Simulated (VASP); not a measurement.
# Rb3Cd (Fm-3m) in VASP: further runs

Rb3Cd is run at these levels: LDA, PBEsol+D3(BJ), PBEsol; tasks: single point, relaxation of cell and atoms.

Program: VASP 6.6.1. These are calculated values, not measurements. Logs are shortened: lines on timing, memory, paths and dates and some standing lists are left out, and cuts for length are marked.

### 1 The cell of the first run

The structure is cubic, space group Fm-3m (No. 225). Conventional cell: a = 9.295 Å, b = 9.295 Å, c = 9.295 Å, α = 90.00°, β = 90.00°, γ = 90.00°. Within 5.3 Å of Rb (site symmetry -43m) lie 10 Rb at 4.02 to 4.65 Å and 4 Cd at 4.02 Å. Rb (site symmetry m-3m) has 8 Rb at 4.02 Å and 6 Cd at 4.65 Å within 5.3 Å. Cd (site symmetry m-3m) has 14 Rb at 4.02 to 4.65 Å within 5.3 Å.

### 2 Single point, LDA

The input, INCAR:

```
SYSTEM = Rb3Cd
PREC     = Accurate       ! precision mode
ENCUT    = 520            ! plane-wave cutoff, eV
EDIFF    = 1E-6           ! SCF threshold, eV
ISMEAR   = -1             ! smearing method
SIGMA    = 0.1            ! smearing width, eV
LREAL    = .FALSE.        ! projectors in reciprocal space
LASPH    = .TRUE.         ! aspherical terms in the spheres
NELM     = 100            ! most SCF steps
ALGO     = Normal         ! electronic algorithm
ISIF     = 2              ! what is computed and relaxed
LWAVE    = .FALSE.        ! write WAVECAR
LCHARG   = .TRUE.         ! write CHGCAR
LELF     = .TRUE.         ! ELF
LVHAR    = .TRUE.       
NBANDS   = 28             ! bands
```

The input, KPOINTS:

```
regular mesh
0
G
  4 4 4
  0 0 0
```

The input, POSCAR:

```
Rb3Cd
1.0
    6.5725594963      0.0000000000      0.0000000000
    3.2862797481      5.6920034917      0.0000000000
    3.2862797481      1.8973344972      5.3664723567
Rb Cd
3 1
Direct
    0.2500000000      0.2500000000      0.2500000000
    0.7500000000      0.7500000000      0.7500000000
    0.5000000000      0.5000000000      0.5000000000
    0.0000000000      0.0000000000      0.0000000000
```

Potentials or basis: VASP PAW LDA potentials, release 64 (Rb_sv, Cd).

The run is started by

```console
cat potpaw_LDA.64/Rb_sv/POTCAR potpaw_LDA.64/Cd/POTCAR > POTCAR
mpirun -np 1 vasp_std > vasp.out
```

OUTCAR:

```text
SYSTEM = Rb3Cd
   PREC = Accurate
   ENCUT = 520
   EDIFF = 1E-6
   ISMEAR = -1
   LREAL = .FALSE.
   LASPH = .TRUE.
   NELM = 100
   ISIF = 2

 ion  position               nearest neighbor table
   1  0.250  0.250  0.250-   3 4.02   4 4.02   4 4.02   3 4.02   4 4.02   3 4.02   3 4.02   4 4.02
                             2 4.65   2 4.65   2 4.65   2 4.65   2 4.65   2 4.65
   2  0.750  0.750  0.750-   3 4.02   4 4.02   3 4.02   4 4.02   3 4.02   4 4.02   4 4.02   3 4.02
                             1 4.65   1 4.65   1 4.65   1 4.65   1 4.65   1 4.65
   3  0.500  0.500  0.500-   1 4.02   2 4.02   1 4.02   2 4.02   1 4.02   2 4.02   2 4.02   1 4.02
                             4 4.65   4 4.65   4 4.65   4 4.65   4 4.65   4 4.65
   4  0.000  0.000  0.000-   1 4.02   2 4.02   2 4.02   1 4.02   2 4.02   1 4.02   1 4.02   2 4.02
                             3 4.65   3 4.65   3 4.65   3 4.65   3 4.65   3 4.65

  LATTYP: Found a face centered cubic cell.
 ALAT       =     9.2950027792

  Lattice vectors:

 A1 = (   6.5725594963,   0.0000000000,   0.0000000000)
 A2 = (   3.2862797481,   5.6920034917,   0.0000000000)
 A3 = (   3.2862797481,   1.8973344972,   5.3664723567)

Analysis of symmetry for initial positions (statically):
=====================================================================
 Subroutine PRICEL returns:
 Original cell was already a primitive cell.

 Routine SETGRP: Setting up the symmetry group for a
 face centered cubic supercell.

 Subroutine GETGRP returns: Found 48 space group operations
 (whereof 48 operations were pure point group operations)
 out of a pool of 48 trial point group operations.

The static configuration has the point symmetry O_h .

Analysis of symmetry for dynamics (positions and initial velocities):
=====================================================================
 Subroutine PRICEL returns:
 Original cell was already a primitive cell.

 Routine SETGRP: Setting up the symmetry group for a
 face centered cubic supercell.

 Subroutine GETGRP returns: Found 48 space group operations
 (whereof 48 operations were pure point group operations)
 out of a pool of 48 trial point group operations.

The dynamic configuration has the point symmetry O_h .

 Subroutine INISYM returns: Found 48 space group operations
 (whereof 48 operations are pure point group operations),
 and found     1 'primitive' translations

----------------------------------------------------------------------------------------

[... 79 lines left out ...]
   EDIFF  = 0.1E-05   stopping-criterion for ELM
   LREAL  =      F    real-space projection
   EDIFFG = 0.1E-04   stopping-criterion for IOM
   NSW    =      0    number of steps for IOM
   IBRION =     -1    ionic relax: 0-MD 1-quasi-New 2-CG
   NFREE  =      0    steps in history (QN), initial steepest desc. (CG)
   ISIF   =      2    stress and relaxation
   ISYM   =      2    0-nonsym 1-usesym 2-fastsym
   POTIM  = 0.5000    time-step for ionic-motion
   TEBEG  =    0.0;   TEEND  =   0.0 temperature during run
   PSTRESS=    0.0 pullay stress
   NELECT =      39.0000    total number of electrons
   NUPDOWN=      -1.0000    fix difference up-down
   EMIN   =  10.00;   EMAX   =-10.00  energy-range for DOS
   EFERMI =   0.00;   METHOD = LEGACY
   ISMEAR =    -1;   SIGMA  =   0.10  broadening in eV -4-tet -1-fermi 0-gaus
   EFERMI_NEDOS =   21; number of points for ismear=-14 and -15
   IALGO  =     38    algorithm
   IMIX   =      4    mixing-type and parameters
     AMIX     =   0.40;   BMIX     =  1.00
     AMIX_MAG =   1.60;   BMIX_MAG =  1.00
  volume/ion in A,a.u.               =      50.19       338.71
  Fermi-wavevector in a.u.,A,eV,Ry     =   0.948128  1.791702 12.230905  0.898946
  Thomas-Fermi vector in A             =   2.076287
   LORBIT       =      0    0 simple, 1 ext, 2 COOP (PROOUT), +10 PAW based schemes
   GGA     = CA    functional components
   LHFCALC =     F    Hartree Fock is set to
   AEXX    =    0.0000 exact exchange contribution
   IVDW    =     0    specifies the selected vdW correction
   LEPSILON=     F    determine dielectric tensor
   LRPA    =     F    only Hartree local field effects (RPA)
 non-spin polarized calculation
  energy-cutoff  :      520.00
  volume of cell :      200.77
 maximum number of plane-waves:      5434
 NGX is ok and might be reduce to    50
   NGX = 25   NGY = 25   NGZ = 25

 number of electron      38.9999999 magnetization

 Free energy of the ion-electron system (eV)
  ---------------------------------------------------
  ext. energy  EPLUGINS =         0.00000000
  ---------------------------------------------------
  free energy    TOTEN  =        -4.41644541 eV

  energy without entropy =       -4.31923617  energy(sigma->0) =       -4.36784079

 E-fermi :   0.8837     XC(G=0):  -7.4334

 val. band max:        0.8510631218   @ k =  -0.2500   0.5000   0.2500
 cond. band min:       1.2313729677   @ k =   0.5000   0.5000   0.0000
 fundamental gap:      0.3803098459
 Fermi energy:         0.8836632275

 k-point     1 :       0.0000    0.0000    0.0000
  band No.  band energies     occupation
      1     -27.9705      2.00000
      2     -27.5066      2.00000
      3     -27.4961      2.00000
      4     -12.1868      2.00000
      5     -12.1868      2.00000
      6     -12.1868      2.00000
[... 237 lines left out ...]
     27       4.3579      0.00000
     28       4.3579      0.00000

------------------------ aborting loop because EDIFF is reached ----------------------------------------

  FORCE on cell =-STRESS in cart. coord.  units (eV):
  Direction    XX          YY          ZZ          XY          YZ          ZX
  --------------------------------------------------------------------------------------
  -------------------------------------------------------------------------------------
  Total       -0.0025089     -0.0025089     -0.0025089      0.0000000      0.0000000      0.0000000
  in kB       -0.0200217     -0.0200217     -0.0200217      0.0000000      0.0000000      0.0000000
  external PRESSURE =      -0.0200217 kB  Pullay stress =       0.0000000 kB

 VOLUME and BASIS-vectors are now :
 -----------------------------------------------------------------------------
  energy-cutoff  :      520.00
  volume of cell :      200.77
      direct lattice vectors                 reciprocal lattice vectors
     6.572559496  0.000000000  0.000000000     0.152147729 -0.087842532 -0.062114050
     3.286279748  5.692003492  0.000000000     0.000000000  0.175685064 -0.062114050
     3.286279748  1.897334497  5.366472357     0.000000000  0.000000000  0.186342151

 POSITION                                       TOTAL-FORCE (eV/Angst)
 -----------------------------------------------------------------------------------
      3.28628      1.89733      1.34162        -0.000000     -0.000000     -0.000000
      9.85884      5.69200      4.02485         0.000000      0.000000      0.000000
      6.57256      3.79467      2.68324         0.000000     -0.000000      0.000000
      0.00000      0.00000      0.00000         0.000000     -0.000000      0.000000
 -----------------------------------------------------------------------------------
    total drift:                               -0.000000     -0.000000     -0.000000

  FREE ENERGIE OF THE ION-ELECTRON SYSTEM (eV)
  ---------------------------------------------------
  free  energy   TOTEN  =        -4.4164454092 eV

  energy  without entropy=       -4.3192361741  energy(sigma->0) =       -4.36784079
```

stdout:

```text
POSCAR found type information on POSCAR RbCd
 POSCAR found :  2 types and       4 ions
 scaLAPACK will be used
 LDA part: xc-table for (Slater(with rela. corr.)+CA(PZ))
 , standard interpolation
 POSCAR, INCAR and KPOINTS ok, starting setup
 FFT: planning ... GRIDC
 FFT: planning ... GRID_SOFT
 FFT: planning ... GRID
 WAVECAR not read
 entering main loop
```

Run time: 35 s. Hardware: 1 thread of Intel Xeon 8481C, shared host; peak memory 0.28 GiB.

What came out:

| Property | Result |
| --- | --- |
| Free energy | -4.4164 eV |
| Pressure | 0.0 GPa |
| Band gap on the k mesh | zero (an odd number of electrons rules out a gap without spin polarisation) |

### 3 Single point, PBEsol+D3(BJ)

The input, INCAR:

```
SYSTEM = Rb3Cd
PREC = Accurate ; ENCUT = 520
EDIFF = 1E-7 ; ISMEAR = -1
SIGMA = 0.1 ; LREAL = .False.
LASPH = .True. ; NELM = 100
ALGO = Normal ; ISIF = 2
LWAVE = .False. ; LCHARG = .False.
GGA = PS ; IVDW = 12
NBANDS = 28
```

The input, KPOINTS:

```
regular mesh
0
Gamma
  4 4 4
  0 0 0
```

The input, POSCAR:

```
Rb3Cd
1.0
    6.5745182188      0.0000000000      0.0000000000
    3.2872591094      5.6936997951      0.0000000000
    3.2872591094      1.8978999317      5.3680716469
Rb Cd
3 1
Direct
    0.2500000000      0.2500000000      0.2500000000
    0.7500000000      0.7500000000      0.7500000000
    0.5000000000      0.5000000000      0.5000000000
    0.0000000000      0.0000000000      0.0000000000
```

Potentials or basis: VASP PAW PBE potentials, release 64 (Rb_sv, Cd).

The run is started by

```console
cat potpaw_PBE.64/Rb_sv/POTCAR potpaw_PBE.64/Cd/POTCAR > POTCAR
mpirun -np 1 vasp_std > vasp.out
```

OUTCAR:

```text
SYSTEM = Rb3Cd
   PREC = Accurate
   ENCUT = 520
   EDIFF = 1E-7
   ISMEAR = -1
   LREAL = .False.
   LASPH = .True.
   NELM = 100
   ISIF = 2
   GGA = PS
   IVDW = 12
 IVDW          = 12

 ion  position               nearest neighbor table
   1  0.250  0.250  0.250-   4 4.03   3 4.03   4 4.03   3 4.03   3 4.03   4 4.03   4 4.03   3 4.03
                             2 4.65   2 4.65   2 4.65   2 4.65   2 4.65   2 4.65
   2  0.750  0.750  0.750-   3 4.03   4 4.03   3 4.03   4 4.03   3 4.03   4 4.03   3 4.03   4 4.03
                             1 4.65   1 4.65   1 4.65   1 4.65   1 4.65   1 4.65
   3  0.500  0.500  0.500-   1 4.03   2 4.03   1 4.03   2 4.03   1 4.03   2 4.03   1 4.03   2 4.03
                             4 4.65   4 4.65   4 4.65   4 4.65   4 4.65   4 4.65
   4  0.000  0.000  0.000-   2 4.03   1 4.03   2 4.03   1 4.03   1 4.03   2 4.03   2 4.03   1 4.03
                             3 4.65   3 4.65   3 4.65   3 4.65   3 4.65   3 4.65

  LATTYP: Found a face centered cubic cell.
 ALAT       =     9.2977728311

  Lattice vectors:

 A1 = (   6.5745182188,   0.0000000000,   0.0000000000)
 A2 = (   3.2872591094,   5.6936997951,   0.0000000000)
 A3 = (   3.2872591094,   1.8978999317,   5.3680716469)

Analysis of symmetry for initial positions (statically):
[... 161 lines left out ...]

 val. band max:        1.0219269089   @ k =  -0.2500   0.5000   0.2500
 cond. band min:       1.4389553716   @ k =   0.5000   0.5000   0.0000
 fundamental gap:      0.4170284628
 Fermi energy:         1.0480995914

 k-point     1 :       0.0000    0.0000    0.0000
  band No.  band energies     occupation
      1     -27.8970      2.00000
      2     -27.4142      2.00000
      3     -27.4038      2.00000
      4     -12.0548      2.00000
      5     -12.0548      2.00000
      6     -12.0548      2.00000
[... 237 lines left out ...]
     27       4.5818      0.00000
     28       4.5818      0.00000

------------------------ aborting loop because EDIFF is reached ----------------------------------------

 Edisp (eV)   -0.83527

 E8    (eV) :    -0.6320

  FORCE on cell =-STRESS in cart. coord.  units (eV):
  Direction    XX          YY          ZZ          XY          YZ          ZX
  --------------------------------------------------------------------------------------
  -------------------------------------------------------------------------------------
  Total      -0.00370    -0.00370    -0.00370    -0.00000     0.00000     0.00000
  in kB      -0.02952    -0.02952    -0.02952    -0.00000     0.00000     0.00000
  external pressure =       -0.03 kB  Pullay stress =        0.00 kB

 VOLUME and BASIS-vectors are now :
 -----------------------------------------------------------------------------
  energy-cutoff  :      520.00
  volume of cell :      200.94
      direct lattice vectors                 reciprocal lattice vectors
     6.574518219  0.000000000  0.000000000     0.152102400 -0.087816362 -0.062095545
     3.287259109  5.693699795  0.000000000     0.000000000  0.175632723 -0.062095545
     3.287259109  1.897899932  5.368071647     0.000000000  0.000000000  0.186286634

 POSITION                                       TOTAL-FORCE (eV/Angst)
 -----------------------------------------------------------------------------------
      3.28726      1.89790      1.34202         0.000000     -0.000000     -0.000000
      9.86178      5.69370      4.02605        -0.000000      0.000000      0.000000
      6.57452      3.79580      2.68404         0.000000      0.000000      0.000000
      0.00000      0.00000      0.00000         0.000000      0.000000      0.000000
 -----------------------------------------------------------------------------------
    total drift:                               -0.000000     -0.000000     -0.000000

  FREE ENERGIE OF THE ION-ELECTRON SYSTEM (eV)
  ---------------------------------------------------
  free  energy   TOTEN  =        -4.7308370960 eV

  energy  without entropy=       -4.6332689950  energy(sigma->0) =       -4.68205305
```

OSZICAR:

```text
N       E                     dE             d eps       ncg     rms          rms(c)
DAV:   1     0.262461732078E+03    0.26246E+03   -0.16969E+04   448   0.116E+03
DAV:   2     0.180376593655E+02   -0.24442E+03   -0.24028E+03   524   0.269E+02
DAV:   3    -0.337333669240E+01   -0.21411E+02   -0.21256E+02   636   0.751E+01
DAV:   4    -0.395883255749E+01   -0.58550E+00   -0.58359E+00   632   0.102E+01
DAV:   5    -0.397899930796E+01   -0.20167E-01   -0.20160E-01   632   0.156E+00    0.352E+00
DAV:   6    -0.391309770343E+01    0.65902E-01   -0.13753E-01   504   0.210E+00    0.212E+00
DAV:   7    -0.389560885162E+01    0.17489E-01   -0.56198E-02   556   0.113E+00    0.855E-01
DAV:   8    -0.389548222637E+01    0.12663E-03   -0.97924E-03   584   0.446E-01    0.159E-01
DAV:   9    -0.389554946664E+01   -0.67240E-04   -0.99879E-04   548   0.144E-01    0.364E-02
DAV:  10    -0.389556846049E+01   -0.18994E-04   -0.79207E-05   572   0.399E-02    0.132E-02
DAV:  11    -0.389556573657E+01    0.27239E-05   -0.10737E-05   552   0.153E-02    0.391E-03
DAV:  12    -0.389556554890E+01    0.18767E-06   -0.14007E-06   616   0.516E-03    0.889E-04
DAV:  13    -0.389556567287E+01   -0.12397E-06   -0.68006E-08   312   0.147E-03    0.540E-04
DAV:  14    -0.389556563453E+01    0.38337E-07   -0.10320E-08   268   0.601E-04
   1 F= -.47308371E+01 E0= -.46820530E+01  d E =-.975681E-01
```

Wall time 58 s (1 thread of Intel Xeon 8481C, shared host); peak memory 0.36 GiB.

Results:

* Free energy: -4.7308 eV
* Pressure: 0.0 GPa
* Band gap on the k mesh: zero (an odd number of electrons rules out a gap without spin polarisation)
* Dispersion energy per atom: -0.209 eV

Caveat: the PAW data sets were made with another functional, which shifts forces and pressure a little.

### 4 Single point, PBEsol

This run uses another cell than the first one, of 56.63 Å³/atom.

The input, INCAR:

```
ALGO     = Normal         # electronic algorithm
EDIFF    = 1E-6           # SCF threshold, eV
ENCUT    = 520            # plane-wave cutoff, eV
GGA      = PS             # functional
ISIF     = 2              # what is computed and relaxed
ISMEAR   = -1             # smearing method
LASPH    = T              # aspherical terms in the spheres
LCHARG   = F              # write CHGCAR
LREAL    = F              # projectors in reciprocal space
LWAVE    = F              # write WAVECAR
NBANDS   = 28             # bands
NELM     = 80             # most SCF steps
PREC     = Accurate       # precision mode
SIGMA    = 0.1            # smearing width, eV
```

The input, KPOINTS:

```
k-points
0
Gamma
  4 4 4
```

The input, POSCAR:

```
Rb3Cd
1.0
    6.8425522141      0.0000000000      0.0000000000
    3.4212761070      5.9258240441      0.0000000000
    3.4212761070      1.9752746814      5.5869204876
Rb Cd
3 1
Direct
    0.2500000000      0.2500000000      0.2500000000
    0.7500000000      0.7500000000      0.7500000000
    0.5000000000      0.5000000000      0.5000000000
    0.0000000000      0.0000000000      0.0000000000
```

The run is started by

```console
cat potpaw_PBE.64/Rb_sv/POTCAR potpaw_PBE.64/Cd/POTCAR > POTCAR
mpirun -np 1 vasp_std > vasp.out
```

Run time: 69 s. Hardware: 1 thread of Intel Xeon 8481C, shared host; peak memory 0.4 GiB.

The run converged. Its results:

```
Free energy            : -3.9437 eV
Pressure               : 0.0 GPa
Band gap on the k mesh : zero (an odd number of electrons rules out a gap without spin polarisation)
```

Levels at points of the mesh, in eV from the Fermi level:
```tsv
k point	band 15	band 16	band 17	band 18	band 19	band 20	band 21	band 22	band 23	band 24
(0.00, 0.00, 0.00)	-8.55	-8.55	-8.55	-3.77	0.48	0.68	0.68	0.68	1.59	1.59
(0.50, 0.00, 0.00)	-8.55	-8.55	-8.55	-3.23	-1.18	0.52	0.52	1.41	2.00	2.11
(0.50, 0.50, 0.00)	-8.55	-8.55	-8.55	-3.13	-0.87	0.31	0.63	0.63	0.78	2.73
```

Caveat: the PAW data sets were made with another functional, which shifts forces and pressure a little.

### 5 Relaxation of cell and atoms, PBEsol

This run uses another cell than the first one, of 62.54 Å³/atom.

The input, INCAR:

```
SYSTEM = Rb3Cd
PREC = Accurate ; ENCUT = 600
EDIFF = 1E-6 ; ISMEAR = -1
SIGMA = 0.1 ; LREAL = .False.
LASPH = .True. ; NELM = 80
ALGO = Normal ; ISIF = 3
LWAVE = .False. ; LCHARG = .False.
GGA = PS ; IBRION = 2
NSW = 80 ; EDIFFG = -0.01
```

The input, KPOINTS:

```
Automatic mesh
0
Gamma
  4 4 4
  0 0 0
```

The input, POSCAR:

```
Rb3Cd
1.0
    7.0724910000      0.0000000000      0.0000000000
    3.5362455000      6.1249568740      0.0000000000
    3.5362455000      2.0416522913      5.7746647201
Rb Cd
3 1
Direct
    0.2500000000      0.2500000000      0.2500000000
    0.7500000000      0.7500000000      0.7500000000
    0.5000000000      0.5000000000      0.5000000000
    0.0000000000      0.0000000000      0.0000000000
```

The run is started by

```console
cat potpaw_PBE.64/Rb_sv/POTCAR potpaw_PBE.64/Cd/POTCAR > POTCAR
mpirun -np 1 vasp_std > vasp.out
```

Run time: 3.7 min. Hardware: 1 thread of Intel Xeon 8481C, shared host; peak memory 0.55 GiB.

Results (log left out):

| Property | Result |
| --- | --- |
| Free energy | -3.9456 eV |
| Relaxed volume | 56.23 Å³/atom |
| Relaxed cell | a = 6.826 Å, b = 6.826 Å, c = 6.826 Å, α = 60.00°, β = 60.00°, γ = 60.00° |
| Space group after relaxing (to 0.1 Å) | Fm-3m (No. 225) |
| Energy gained by relaxing | 8.0 meV/atom |
| Ionic steps | 4 |
| Pressure after relaxing | 0.0 GPa |
| Band gap on the k mesh | zero (an odd number of electrons rules out a gap without spin polarisation) |

Step by step:
```tsv
step	energy change (eV)	largest force (eV/Å)	pressure (GPa)	volume (Å³)
1	0.0000	0.0000	-0.38	250.15
2	-0.0114	0.0000	-0.31	244.88
3	-0.0309	0.0000	-0.08	229.51
4	-0.0319	0.0000	0.01	224.93
```

Final structure:
```
Rb Cd
1.0
     6.82637    0.00000    0.00000
     3.41319    5.91181    0.00000
     3.41319    1.97060    5.57371
Rb Cd
3 1
Direct
  0.25000 0.25000 0.25000
  0.75000 0.75000 0.75000
  0.50000 0.50000 0.50000
  0.00000 0.00000 0.00000
```

Levels at points of the mesh, in eV from the Fermi level:
| k point | band 15 | band 16 | band 17 | band 18 | band 19 | band 20 | band 21 | band 22 | band 23 |
| --- | --- | --- | --- | --- | --- | --- | --- | --- | --- |
| (0.00, 0.00, 0.00) | -8.55 | -8.55 | -8.55 | -3.79 | 0.49 | 0.68 | 0.68 | 0.68 | 1.59 |
| (0.50, 0.00, 0.00) | -8.55 | -8.55 | -8.55 | -3.23 | -1.18 | 0.52 | 0.52 | 1.42 | 2.01 |
| (0.50, 0.50, 0.00) | -8.55 | -8.55 | -8.55 | -3.14 | -0.88 | 0.31 | 0.64 | 0.64 | 0.78 |

Caveat: the PAW data sets were made with another functional, which shifts forces and pressure a little.

[end of part 1 of 2]

The gap in the log of VASP goes by the Fermi energy; the results here count the filled bands.